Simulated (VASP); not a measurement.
# Ba3Sr (Fm-3m) in VASP: a series of runs, part 2 of 2

VASP 6.6.1. The steps go on from the part before.

### Step 5. Single point, r2SCAN (strained)

POSCAR

```
Ba3Sr
1.0
    0.0000000000      5.0500663809      5.0500663809
    5.0500663809      0.0000000000      5.0500663809
    5.0500663809      5.0500663809      0.0000000000
Ba Sr
3 1
Direct
    0.2500000000      0.2500000000      0.2500000000
    0.7500000000      0.7500000000      0.7500000000
    0.5000000000      0.5000000000      0.5000000000
    0.0000000000      0.0000000000      0.0000000000
```

INCAR.step1

```
PREC = Accurate ; ENCUT = 520
ISMEAR = 0 ; SIGMA = 0.1
LREAL = False ; LASPH = True
NELM = 80 ; NBANDS = 28
GGA = PE ; ALGO = Normal
EDIFF = 1E-4 ; LWAVE = True
LCHARG = False
```

INCAR.step2

```
PREC = Accurate ; ENCUT = 520
EDIFF = 1E-6 ; ISMEAR = 0
SIGMA = 0.1 ; LREAL = False
LASPH = True ; NELM = 80
ALGO = Normal ; ISIF = 2
LWAVE = False ; LCHARG = False
METAGGA = R2SCAN ; LMIXTAU = True
NBANDS = 28 ; ISTART = 1
```

KPOINTS

```
Automatic mesh
0
Gamma
  8 8 8
```

Potentials or basis: VASP PAW PBE potentials, release 64 (Ba_sv, Sr_sv).

On the command line:

```
cat potpaw_PBE.64/Ba_sv/POTCAR potpaw_PBE.64/Sr_sv/POTCAR > POTCAR
cp INCAR.step1 INCAR
mpirun -np 1 vasp_std > vasp.out
cp INCAR.step2 INCAR
mpirun -np 1 vasp_std > vasp.out
```

OUTCAR:

```text
PREC = Accurate
   ENCUT = 520
   EDIFF = 1E-6
   ISMEAR = 0
   LREAL = False
   LASPH = True
   NELM = 80
   ISIF = 2
   METAGGA = R2SCAN
   ISTART = 1

 ion  position               nearest neighbor table
   1  0.250  0.250  0.250-   3 4.37   4 4.37   4 4.37   4 4.37   4 4.37   3 4.37   3 4.37   3 4.37

   2  0.750  0.750  0.750-   3 4.37   4 4.37   3 4.37   3 4.37   3 4.37   4 4.37   4 4.37   4 4.37

   3  0.500  0.500  0.500-   1 4.37   2 4.37   1 4.37   1 4.37   1 4.37   2 4.37   2 4.37   2 4.37

   4  0.000  0.000  0.000-   1 4.37   2 4.37   2 4.37   2 4.37   2 4.37   1 4.37   1 4.37   1 4.37

  LATTYP: Found a face centered cubic cell.
 ALAT       =    10.1001327618

  Lattice vectors:

 A1 = (   0.0000000000,   5.0500663809,   5.0500663809)
 A2 = (   5.0500663809,   0.0000000000,   5.0500663809)
 A3 = (   5.0500663809,   5.0500663809,   0.0000000000)

Analysis of symmetry for initial positions (statically):
=====================================================================
 Subroutine PRICEL returns:
 Original cell was already a primitive cell.

 Routine SETGRP: Setting up the symmetry group for a
 face centered cubic supercell.

 Subroutine GETGRP returns: Found 48 space group operations
 (whereof 48 operations were pure point group operations)
 out of a pool of 48 trial point group operations.

The static configuration has the point symmetry O_h .

Analysis of symmetry for dynamics (positions and initial velocities):
=====================================================================
 Subroutine PRICEL returns:
 Original cell was already a primitive cell.

 Routine SETGRP: Setting up the symmetry group for a
 face centered cubic supercell.
[... 122 lines left out ...]
   EMIN   =  10.00;   EMAX   =-10.00  energy-range for DOS
   EFERMI =   0.00;   METHOD = LEGACY
   ISMEAR =     0;   SIGMA  =   0.10  broadening in eV -4-tet -1-fermi 0-gaus
   EFERMI_NEDOS =   21; number of points for ismear=-14 and -15
   IALGO  =     38    algorithm
   IMIX   =      4    mixing-type and parameters
     AMIX     =   0.40;   BMIX     =  1.00
     AMIX_MAG =   1.60;   BMIX_MAG =  1.00
  volume/ion in A,a.u.               =      64.40       434.57
  Fermi-wavevector in a.u.,A,eV,Ry     =   0.879943  1.662851 10.534980  0.774299
  Thomas-Fermi vector in A             =   2.000235
   LORBIT       =      0    0 simple, 1 ext, 2 COOP (PROOUT), +10 PAW based schemes
   METAGGA = R2SCAN    functional components
   LHFCALC =     F    Hartree Fock is set to
   AEXX    =    0.0000 exact exchange contribution
   IVDW    =     0    specifies the selected vdW correction
   LEPSILON=     F    determine dielectric tensor
   LRPA    =     F    only Hartree local field effects (RPA)
 non-spin polarized calculation
 Gauss-broadening in eV      SIGMA  =   0.10
  energy-cutoff  :      520.00
  volume of cell :      257.59
 maximum number of plane-waves:      6971
 NGX is ok and might be reduce to    54
   NGX = 27   NGY = 27   NGZ = 27

 number of electron      40.0000001 magnetization

 Free energy of the ion-electron system (eV)
  ---------------------------------------------------
  ext. energy  EPLUGINS =         0.00000000
  ---------------------------------------------------
  free energy    TOTEN  =       -94.38574259 eV

  energy without entropy =      -94.35919507  energy(sigma->0) =      -94.37246883

 E-fermi :   1.5126     XC(G=0):  -7.6408

 val. band max:        1.5068440928   @ k =  -0.3750   0.1250   0.0000
 cond. band min:       1.5156625400   @ k =   0.5000   0.0000   0.0000
 fundamental gap:      0.0088184472
 Fermi energy:         1.5125933720

 k-point     1 :       0.0000    0.0000    0.0000
  band No.  band energies     occupation
      1     -36.6275      2.00000
      2     -28.4917      2.00000
      3     -28.4311      2.00000
      4     -28.4273      2.00000
      5     -17.9740      2.00000
      6     -17.9740      2.00000
[... 733 lines left out ...]
     27       2.7939      0.00000
     28       2.8409      0.00000

 [... further k-points ...]

------------------------ aborting loop because EDIFF is reached ----------------------------------------

  FORCE on cell =-STRESS in cart. coord.  units (eV):
  Direction    XX          YY          ZZ          XY          YZ          ZX
  --------------------------------------------------------------------------------------
  -------------------------------------------------------------------------------------
  Total       -0.3198916     -0.3198916     -0.3198916      0.0000000      0.0000000      0.0000000
  in kB       -1.9897208     -1.9897208     -1.9897208      0.0000000      0.0000000      0.0000000
  external PRESSURE =      -1.9897208 kB  Pullay stress =       0.0000000 kB

 VOLUME and BASIS-vectors are now :
 -----------------------------------------------------------------------------
  energy-cutoff  :      520.00
  volume of cell :      257.59
      direct lattice vectors                 reciprocal lattice vectors
     0.000000000  5.050066381  5.050066381    -0.099008600  0.099008600  0.099008600
     5.050066381  0.000000000  5.050066381     0.099008600 -0.099008600  0.099008600
     5.050066381  5.050066381  0.000000000     0.099008600  0.099008600 -0.099008600

 POSITION                                       TOTAL-FORCE (eV/Angst)
 -----------------------------------------------------------------------------------
      2.52503      2.52503      2.52503         0.000000      0.000000     -0.000000
      7.57510      7.57510      7.57510        -0.000000     -0.000000      0.000000
      5.05007      5.05007      5.05007         0.000000     -0.000000     -0.000000
      0.00000      0.00000      0.00000         0.000000     -0.000000     -0.000000
 -----------------------------------------------------------------------------------
    total drift:                                0.000000      0.000000     -0.000000

  FREE ENERGIE OF THE ION-ELECTRON SYSTEM (eV)
  ---------------------------------------------------
  free  energy   TOTEN  =       -94.3857425909 eV

  energy  without entropy=      -94.3591950691  energy(sigma->0) =      -94.37246883
```

OUTCAR.step1:

```text
PREC = Accurate
   ENCUT = 520
   ISMEAR = 0
   LREAL = False
   LASPH = True
[... 975 lines left out ...]
      2.52503      2.52503      2.52503         0.000000      0.000000      0.000000
      7.57510      7.57510      7.57510         0.000000      0.000000     -0.000000
      5.05007      5.05007      5.05007        -0.000000     -0.000000     -0.000000
      0.00000      0.00000      0.00000        -0.000000     -0.000000     -0.000000
 -----------------------------------------------------------------------------------
    total drift:                                0.000000      0.000000     -0.000000

  FREE ENERGIE OF THE ION-ELECTRON SYSTEM (eV)
  ---------------------------------------------------
  free  energy   TOTEN  =        -7.3350881008 eV

  energy  without entropy=       -7.3060569809  energy(sigma->0) =       -7.32057254
```

OSZICAR.step1:

```text
N       E                     dE             d eps       ncg     rms          rms(c)
DAV:   1     0.307808212504E+03    0.30781E+03   -0.16316E+04  1624   0.117E+03
DAV:   2     0.145277548698E+02   -0.29328E+03   -0.28871E+03  2416   0.242E+02
DAV:   3    -0.639069755952E+01   -0.20918E+02   -0.20597E+02  2216   0.647E+01
DAV:   4    -0.734339697026E+01   -0.95270E+00   -0.94802E+00  2680   0.102E+01
DAV:   5    -0.735892472751E+01   -0.15528E-01   -0.15512E-01  2084   0.119E+00    0.941E+00
DAV:   6    -0.733720463539E+01    0.21720E-01   -0.63172E-02  2148   0.110E+00    0.574E+00
DAV:   7    -0.733465456885E+01    0.25501E-02   -0.11814E-01  2064   0.167E+00    0.326E-01
DAV:   8    -0.733506544931E+01   -0.41088E-03   -0.13008E-02  2176   0.389E-01    0.176E-01
DAV:   9    -0.733508810078E+01   -0.22651E-04   -0.47137E-04  1824   0.905E-02
   1 F= -.73350881E+01 E0= -.73205725E+01  d E =-.290311E-01
```

Wall time 11 min (1 thread of AMD EPYC 9R45 (Zen 5), shared host); peak memory 0.51 GiB.

What came out:

* Free energy: -94.3857 eV
* Pressure: -0.2 GPa
* Band gap on the k mesh: zero (bands 20 and 21 overlap by 0.33 eV)

Levels at points of the mesh, in eV from the Fermi level:
```csv
k point,band 17,band 18,band 19,band 20,band 21,band 22,band 23,band 24
"(0.00, 0.00, 0.00)",-3.07,-0.42,-0.42,0.26,0.26,0.26,0.71,0.71
"(0.50, 0.00, 0.00)",-1.68,-1.53,0.00,0.00,0.45,0.45,0.68,0.76
"(0.50, 0.50, 0.00)",-1.40,-1.22,-0.77,-0.72,0.77,0.77,0.85,1.00
```

Caveat: the cell differs from its parent crystal (strained); the PAW data sets were made with another functional, which shifts forces and pressure a little; spin-orbit coupling is left out, which moves the levels of the heavy elements.

### Step 6. The runs side by side

| level | cell | gap on the mesh (eV) | pressure (GPa) |
| --- | --- | --- | --- |
| PBEsol | a = 6.890 Å, angles 60.0°, 4 atoms | none | -0.2 |
| PBEsol | a = 7.234 Å, angles 60.0°, 4 atoms | none | -1.3 |
| PBEsol | a = 7.380 Å, angles 60.0°, 4 atoms | none | -1.6 |
| r2SCAN | a = 7.142 Å, angles 60.0°, 4 atoms | none | -0.2 |

Alike in all rows: task single point; potentials or basis VASP PAW PBE potentials, release 64 (Ba_sv, Sr_sv); no spin polarisation; k mesh 8 × 8 × 8; cutoff (eV) 520; smearing gaussian 0.1 eV.

Caveats: the PAW data sets were made with another functional, which shifts forces and pressure a little; spin-orbit coupling is left out, which moves the levels of the heavy elements.

Total energies depend on the potentials used, so only differences within one code and one set of settings carry meaning.

The gap in the log of VASP goes by the Fermi energy; the results here count the filled bands.